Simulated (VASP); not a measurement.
# K2Pt (Fm-3m) in VASP: notebook

K2Pt is run at these levels: PBEsol; tasks: relaxation of cell and atoms, single point.

Program: VASP 6.6.1. These are calculated values, not measurements. Logs are shortened: lines on timing, memory, paths and dates and some standing lists are left out, and cuts for length are marked.

### 1 The cell of the first run

It takes space group Fm-3m (No. 225, cubic). The conventional cell has a = 7.563 Å, b = 7.563 Å, c = 7.563 Å, α = 90.00°, β = 90.00°, γ = 90.00°. Within 4.3 Å of K (site symmetry -43m) lie 4 Pt at 3.27 Å and 6 K at 3.78 Å. Pt (site symmetry m-3m) has 8 K at 3.27 Å within 4.3 Å.

### 2 Relaxation of cell and atoms, PBEsol

The input, INCAR:

```
ALGO     = Normal         # electronic algorithm
EDIFF    = 1E-7           # SCF threshold, eV
EDIFFG   = -0.02          # ionic threshold
ENCUT    = 500            # plane-wave cutoff, eV
GGA      = PS             # functional
GGA_COMPAT= False        
IBRION   = 2              # ionic algorithm
ISIF     = 3              # what is computed and relaxed
ISMEAR   = -1             # smearing method
LASPH    = True           # aspherical terms in the spheres
LCHARG   = False          # write CHGCAR
LREAL    = False          # projectors in reciprocal space
LWAVE    = False          # write WAVECAR
NELM     = 120            # most SCF steps
NELMIN   = 4            
NSW      = 80             # ionic steps
PREC     = Accurate       # precision mode
SIGMA    = 0.05           # smearing width, eV
```

The input, KPOINTS:

```
k-points
0
Gamma
  6 6 6
```

The input, POSCAR:

```
K2Pt
1.0
    0.0000000000      3.7814631400      3.7814631400
    3.7814631400      0.0000000000      3.7814631400
    3.7814631400      3.7814631400      0.0000000000
K Pt
2 1
Direct
    0.7500000000      0.7500000000      0.7500000000
    0.2500000000      0.2500000000      0.2500000000
    0.0000000000      0.0000000000      0.0000000000
```

Potentials or basis: VASP PAW PBE potentials, release 64 (K_sv, Pt).

On the command line:

```bash
> cat potpaw_PBE.64/K_sv/POTCAR potpaw_PBE.64/Pt/POTCAR > POTCAR
> mpirun -np 1 vasp_std > vasp.out
```

OUTCAR:

```text
EDIFF = 1E-7
   EDIFFG = -0.02
   ENCUT = 500
   GGA = PS
   IBRION = 2
   ISIF = 3
   ISMEAR = -1
   LASPH = True
   LREAL = False
   NELM = 120
   NELMIN = 4
   NSW = 80
   PREC = Accurate

 ion  position               nearest neighbor table
   1  0.750  0.750  0.750-   3 3.27   3 3.27   3 3.27   3 3.27   2 3.78   2 3.78   2 3.78   2 3.78
                             2 3.78   2 3.78
   2  0.250  0.250  0.250-   3 3.27   3 3.27   3 3.27   3 3.27   1 3.78   1 3.78   1 3.78   1 3.78
                             1 3.78   1 3.78
   3  0.000  0.000  0.000-   1 3.27   2 3.27   1 3.27   1 3.27   1 3.27   2 3.27   2 3.27   2 3.27

  LATTYP: Found a face centered cubic cell.
 ALAT       =     7.5629262800

  Lattice vectors:

 A1 = (   0.0000000000,   3.7814631400,   3.7814631400)
 A2 = (   3.7814631400,   0.0000000000,   3.7814631400)
 A3 = (   3.7814631400,   3.7814631400,   0.0000000000)

Analysis of symmetry for initial positions (statically):
=====================================================================
 Subroutine PRICEL returns:
 Original cell was already a primitive cell.

 Routine SETGRP: Setting up the symmetry group for a
 face centered cubic supercell.

 Subroutine GETGRP returns: Found 48 space group operations
 (whereof 48 operations were pure point group operations)
 out of a pool of 48 trial point group operations.

The static configuration has the point symmetry O_h .

Analysis of symmetry for dynamics (positions and initial velocities):
=====================================================================
 Subroutine PRICEL returns:
 Original cell was already a primitive cell.

 Routine SETGRP: Setting up the symmetry group for a
 face centered cubic supercell.

 Subroutine GETGRP returns: Found 48 space group operations
 (whereof 48 operations were pure point group operations)
 out of a pool of 48 trial point group operations.

The dynamic configuration has the point symmetry O_h .

 Subroutine INISYM returns: Found 48 space group operations
 (whereof 48 operations are pure point group operations),
 and found     1 'primitive' translations

----------------------------------------------------------------------------------------

                                     Primitive cell

  volume of cell :     108.1458

  direct lattice vectors                    reciprocal lattice vectors
     0.000000000  3.781463140  3.781463140    -0.132223952  0.132223952  0.132223952
     3.781463140  0.000000000  3.781463140     0.132223952 -0.132223952  0.132223952
     3.781463140  3.781463140  0.000000000     0.132223952  0.132223952 -0.132223952

  length of vectors
     5.347796458  5.347796458  5.347796458     0.229018603  0.229018603  0.229018603

  position of ions in fractional coordinates (direct lattice)
     0.750000000  0.750000000  0.750000000
     0.250000000  0.250000000  0.250000000
     0.000000000  0.000000000  0.000000000

  ion indices of the primitive-cell ions
   primitive index   ion index
                 1           1
                 2           2
                 3           3

----------------------------------------------------------------------------------------

 KPOINTS: k-points

Automatic generation of k-mesh.
 Grid dimensions read from file:
 generate k-points for:    6    6    6

 Generating k-lattice:

  Cartesian coordinates                     Fractional coordinates (reciprocal lattice)
    -0.022037325  0.022037325  0.022037325     0.166666667  0.000000000  0.000000000
     0.022037325 -0.022037325  0.022037325     0.000000000  0.166666667  0.000000000
     0.022037325  0.022037325 -0.022037325     0.000000000  0.000000000  0.166666667

  Length of vectors
     0.038169767  0.038169767  0.038169767

  Shift w.r.t. Gamma in fractional coordinates (k-lattice)
     0.000000000  0.000000000  0.000000000

 Subroutine IBZKPT returns following result:
 ===========================================

 Found     16 irreducible k-points:

 Following reciprocal coordinates:
            Coordinates               Weight
  0.000000  0.000000  0.000000      1.000000
  0.166667  0.000000  0.000000      8.000000
  0.333333  0.000000  0.000000      8.000000
  0.500000  0.000000  0.000000      4.000000
  0.166667  0.166667  0.000000      6.000000
  0.333333  0.166667  0.000000     24.000000
[... 8 lines left out ...]
 -0.333333  0.333333  0.166667     24.000000
 -0.333333  0.500000  0.166667     12.000000
   k-points           NKPTS =     16   k-points in BZ     NKDIM =     16   number of bands    NBANDS=     18
   number of dos      NEDOS =    301   number of ions     NIONS =      3
   total plane-waves  NPLWV =  64000
   dimension x,y,z NGX =    40 NGY =   40 NGZ =   40
   dimension x,y,z NGXF=    80 NGYF=   80 NGZF=   80
   ions per type =               2   1
   NGX,Y,Z   is equivalent  to a cutoff of  12.43, 12.43, 12.43 a.u.
   NGXF,Y,Z  is equivalent  to a cutoff of  24.87, 24.87, 24.87 a.u.
 SYSTEM =  unknown system
   PREC   = accura    normal or accurate (medium, high low for compatibility)
   ISTART =      0    job   : 0-new  1-cont  2-samecut
   ICHARG =      2    charge: 1-file 2-atom 10-const
   ISPIN  =      1    spin polarized calculation?
   LNONCOLLINEAR =      F non collinear calculations
   LSORBIT =      F    spin-orbit coupling
   LASPH  =      T    aspherical Exc in radial PAW
   ENCUT  =  500.0 eV  36.75 Ry    6.06 a.u.   9.75  9.75  9.75*2*pi/ulx,y,z
   NELM   =    120;   NELMIN=  4; NELMDL= -5     # of ELM steps
   EDIFF  = 0.1E-06   stopping-criterion for ELM
   LREAL  =      F    real-space projection
   EDIFFG = -.2E-01   stopping-criterion for IOM
   NSW    =     80    number of steps for IOM
   IBRION =      2    ionic relax: 0-MD 1-quasi-New 2-CG
   NFREE  =      1    steps in history (QN), initial steepest desc. (CG)
   ISIF   =      3    stress and relaxation
   ISYM   =      2    0-nonsym 1-usesym 2-fastsym
   POTIM  = 0.5000    time-step for ionic-motion
   TEBEG  =    0.0;   TEEND  =   0.0 temperature during run
   PSTRESS=    0.0 pullay stress
   NELECT =      28.0000    total number of electrons
   NUPDOWN=      -1.0000    fix difference up-down
   EMIN   =  10.00;   EMAX   =-10.00  energy-range for DOS
   EFERMI =   0.00;   METHOD = LEGACY
   ISMEAR =    -1;   SIGMA  =   0.05  broadening in eV -4-tet -1-fermi 0-gaus
   EFERMI_NEDOS =   21; number of points for ismear=-14 and -15
   IALGO  =     38    algorithm
   IMIX   =      4    mixing-type and parameters
     AMIX     =   0.40;   BMIX     =  1.00
     AMIX_MAG =   1.60;   BMIX_MAG =  1.00
  volume/ion in A,a.u.               =      36.05       243.27
  Fermi-wavevector in a.u.,A,eV,Ry     =   1.043416  1.971771 14.812903  1.088718
  Thomas-Fermi vector in A             =   2.178125
   LORBIT       =      0    0 simple, 1 ext, 2 COOP (PROOUT), +10 PAW based schemes
   GGA     = PS    functional components
   LHFCALC =     F    Hartree Fock is set to
   AEXX    =    0.0000 exact exchange contribution
   IVDW    =     0    specifies the selected vdW correction
   LEPSILON=     F    determine dielectric tensor
   LRPA    =     F    only Hartree local field effects (RPA)
 conjugate gradient relaxation of ions
 non-spin polarized calculation
  energy-cutoff  :      500.00
  volume of cell :      108.15
 maximum number of plane-waves:      2778
   NGX = 19   NGY = 19   NGZ = 19

--------------------------------------- Ionic step        1  -------------------------------------------

 number of electron      28.0000005 magnetization

 Free energy of the ion-electron system (eV)
  ---------------------------------------------------
  ext. energy  EPLUGINS =         0.00000000
  ---------------------------------------------------
  free energy    TOTEN  =        -8.77091651 eV

  energy without entropy =       -8.77091595  energy(sigma->0) =       -8.77091623

------------------------ aborting loop because EDIFF is reached ----------------------------------------

  FORCE on cell =-STRESS in cart. coord.  units (eV):
  Direction    XX          YY          ZZ          XY          YZ          ZX
  --------------------------------------------------------------------------------------
  -------------------------------------------------------------------------------------
  Total       -0.3419103     -0.3419103     -0.3419103      0.0000000      0.0000000      0.0000000
  in kB       -5.0653934     -5.0653934     -5.0653934      0.0000000      0.0000000      0.0000000
  external PRESSURE =      -5.0653934 kB  Pullay stress =       0.0000000 kB

 VOLUME and BASIS-vectors are now :
 -----------------------------------------------------------------------------
  energy-cutoff  :      500.00
  volume of cell :      108.15
      direct lattice vectors                 reciprocal lattice vectors
     0.000000000  3.781463140  3.781463140    -0.132223952  0.132223952  0.132223952
     3.781463140  0.000000000  3.781463140     0.132223952 -0.132223952  0.132223952
     3.781463140  3.781463140  0.000000000     0.132223952  0.132223952 -0.132223952
[... 38 lines left out ...]
 POSITION                                       TOTAL-FORCE (eV/Angst)
 -----------------------------------------------------------------------------------
      5.64101      5.64101      5.64101         0.000000     -0.000000      0.000000
      1.88034      1.88034      1.88034        -0.000000      0.000000     -0.000000
      7.52134      3.76067      3.76067        -0.000000     -0.000000     -0.000000
 -----------------------------------------------------------------------------------
    total drift:                               -0.000000     -0.000000      0.000000

  FREE ENERGIE OF THE ION-ELECTRON SYSTEM (eV)
  ---------------------------------------------------
  free  energy   TOTEN  =        -8.7751344740 eV

  energy  without entropy=       -8.7751340498  energy(sigma->0) =       -8.77513426

--------------------------------------- Ionic step        3  -------------------------------------------

 number of electron      28.0000002 magnetization

 Free energy of the ion-electron system (eV)
  ---------------------------------------------------
  ext. energy  EPLUGINS =         0.00000000
  ---------------------------------------------------
  free energy    TOTEN  =        -8.77644087 eV

  energy without entropy =       -8.77644053  energy(sigma->0) =       -8.77644070

 E-fermi :   1.1334     XC(G=0):  -7.8848

 val. band max:        0.3500702233   @ k =   0.5000   0.5000   0.0000
 cond. band min:       1.7376111669   @ k =   0.5000   0.0000   0.0000
 fundamental gap:      1.3875409436
 Fermi energy:         1.1333732226

 k-point     1 :       0.0000    0.0000    0.0000
  band No.  band energies     occupation
      1     -29.1546      2.00000
      2     -29.0780      2.00000
      3     -12.8394      2.00000
      4     -12.8394      2.00000
      5     -12.8394      2.00000
      6     -12.5924      2.00000
[... 10 lines left out ...]
     17       3.8890      0.00000
     18       6.0172      0.00000
[... 335 lines left out ...]
 POSITION                                       TOTAL-FORCE (eV/Angst)
 -----------------------------------------------------------------------------------
      5.61250      5.61250      5.61250         0.000000      0.000000      0.000000
      1.87083      1.87083      1.87083        -0.000000     -0.000000     -0.000000
      0.00000      0.00000      0.00000         0.000000     -0.000000     -0.000000
 -----------------------------------------------------------------------------------
    total drift:                               -0.000000     -0.000000      0.000000

  FREE ENERGIE OF THE ION-ELECTRON SYSTEM (eV)
  ---------------------------------------------------
  free  energy   TOTEN  =        -8.7764408658 eV

  energy  without entropy=       -8.7764405335  energy(sigma->0) =       -8.77644070

 reached required accuracy - stopping structural energy minimisation
```

Run time: 88 s. Hardware: 1 thread of Intel Xeon (Emerald Rapids), shared host; peak memory 0.26 GiB.

Results:

```yaml
Free_energy: -8.7764 eV
Relaxed_volume: 34.92 Å³/atom
Relaxed_cell: a = 5.292 Å, b = 5.292 Å, c = 5.292 Å, α = 60.00°, β = 60.00°, γ = 60.00°
Space_group_after_relaxing_to_0.1_Å: Fm-3m (No. 225)
Energy_gained_by_relaxing: 1.8 meV/atom
Ionic_steps: 3
Pressure_after_relaxing: 0.0 GPa
Band_gap_on_the_k_mesh: 1.39 eV (least direct gap 1.46 eV)
```

Step by step:
```tsv
step	energy change (eV)	largest force (eV/Å)	pressure (GPa)	volume (Å³)
1	0.0000	0.0000	-0.51	108.15
2	-0.0042	0.0000	-0.25	106.37
3	-0.0055	0.0000	0.00	104.77
```

Final structure:
```
K Pt
1.0
     0.00000    3.74167    3.74167
     3.74167    0.00000    3.74167
     3.74167    3.74167    0.00000
K Pt
2 1
Direct
  0.75000 0.75000 0.75000
  0.25000 0.25000 0.25000
  0.00000 0.00000 0.00000
```

Levels at points of the mesh, in eV from the valence-band top:
```tsv
k point	band 11	band 12	band 13	band 14	band 15	band 16	band 17	band 18
(0.00, 0.00, 0.00)	-0.21	-0.05	-0.05	-0.05	3.54	3.54	3.54	5.67
(0.50, 0.00, 0.00)	-0.15	-0.14	-0.07	-0.07	1.39	4.23	4.23	6.20
(0.50, 0.50, 0.00)	-0.34	-0.05	-0.05	0.00	1.62	3.82	4.28	4.28
```

Caveat: the PAW data sets were made with another functional, which shifts forces and pressure a little; spin-orbit coupling is left out, which moves the levels of the heavy elements.

### 3 Single point, PBEsol

This run uses another cell than the first one, of 34.79 Å³/atom.

The input, INCAR:

```
ALGO = Normal
EDIFF = 1E-6
ENCUT = 500
GGA = PS
GGA_COMPAT = F
ISIF = 2
ISMEAR = -1
LASPH = T
LCHARG = F
LREAL = F
LWAVE = F
NBANDS = 21
NELM = 120
PREC = Accurate
SIGMA = 0.05
```

KPOINTS is that of step 2.

The input, POSCAR:

```
K2Pt
1.0
    0.0000000000      3.7369499934      3.7369499934
    3.7369499934      0.0000000000      3.7369499934
    3.7369499934      3.7369499934      0.0000000000
K Pt
2 1
Direct
    0.7500000000      0.7500000000      0.7500000000
    0.2500000000      0.2500000000      0.2500000000
    0.0000000000      0.0000000000      0.0000000000
```

Potentials or basis: VASP PAW PBE potentials, release 64 (K_sv, Pt).

On the command line:

```bash
> cat potpaw_PBE.64/K_sv/POTCAR potpaw_PBE.64/Pt/POTCAR > POTCAR
> mpirun -np 1 vasp_std > vasp.out
```

It used 44 s of CPU time on 1 thread of Intel Xeon 8481C, with other jobs on the host.

Results (log left out):

* Free energy: -8.7756 eV
* Pressure: 0.1 GPa
* Band gap on the k mesh: 1.39 eV (least direct gap 1.46 eV)

Levels at points of the mesh, in eV from the valence-band top:
```
           k point  band 12  band 13  band 14  band 15  band 16  band 17
(0.00, 0.00, 0.00)    -0.05    -0.05    -0.05     3.54     3.54     3.54
(0.50, 0.00, 0.00)    -0.14    -0.07    -0.07     1.39     4.24     4.24
(0.50, 0.50, 0.00)    -0.05    -0.05     0.00     1.63     3.83     4.29
```

Caveat: the PAW data sets were made with another functional, which shifts forces and pressure a little; spin-orbit coupling is left out, which moves the levels of the heavy elements. A k mesh can miss the band edges.
